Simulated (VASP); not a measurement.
TaRu, 2 atoms in the cell. Symmetry: Pm-3m, No. 221, cubic system. The conventional cell has a = 3.140 Å, b = 3.140 Å, c = 3.140 Å, α = 90.00°, β = 90.00°, γ = 90.00°. Around Ta (site symmetry m-3m) lie 8 Ru at 2.72 Å. Around Ru (site symmetry m-3m) lie 8 Ta at 2.72 Å. 

- Program: VASP 6.6.1
- Task: single point
- Functional: PBEsol
- Potentials or basis: VASP PAW PBE potentials, release 64 (Ta_pv, Ru_pv)
- Cutoff: 520 eV
- k mesh: 20 × 20 × 20
- Occupations: gaussian, width 0.15 eV
- Spin: no spin polarisation
- Dipole correction: no
- Further INCAR settings: ALGO = Fast; EDIFF = 1e-06; NBANDS = 20

Potentials or basis: VASP PAW PBE potentials, release 64 (Ta_pv, Ru_pv).

Run with:

```bash
$ cat potpaw_PBE.64/Ta_pv/POTCAR potpaw_PBE.64/Ru_pv/POTCAR > POTCAR
$ mpirun -np 1 vasp_std > vasp.out
```

Hardware: 1 thread of AMD EPYC 9R45 96-Core Processor (Zen 5) (shared host).

Q: How long does it take, and how much memory?

A: It took 66 s on 1 thread of AMD EPYC 9R45 96-Core Processor (Zen 5), with other jobs on the host, peak memory 0.26 GiB. Counts: scf iterations 15, k points 286.
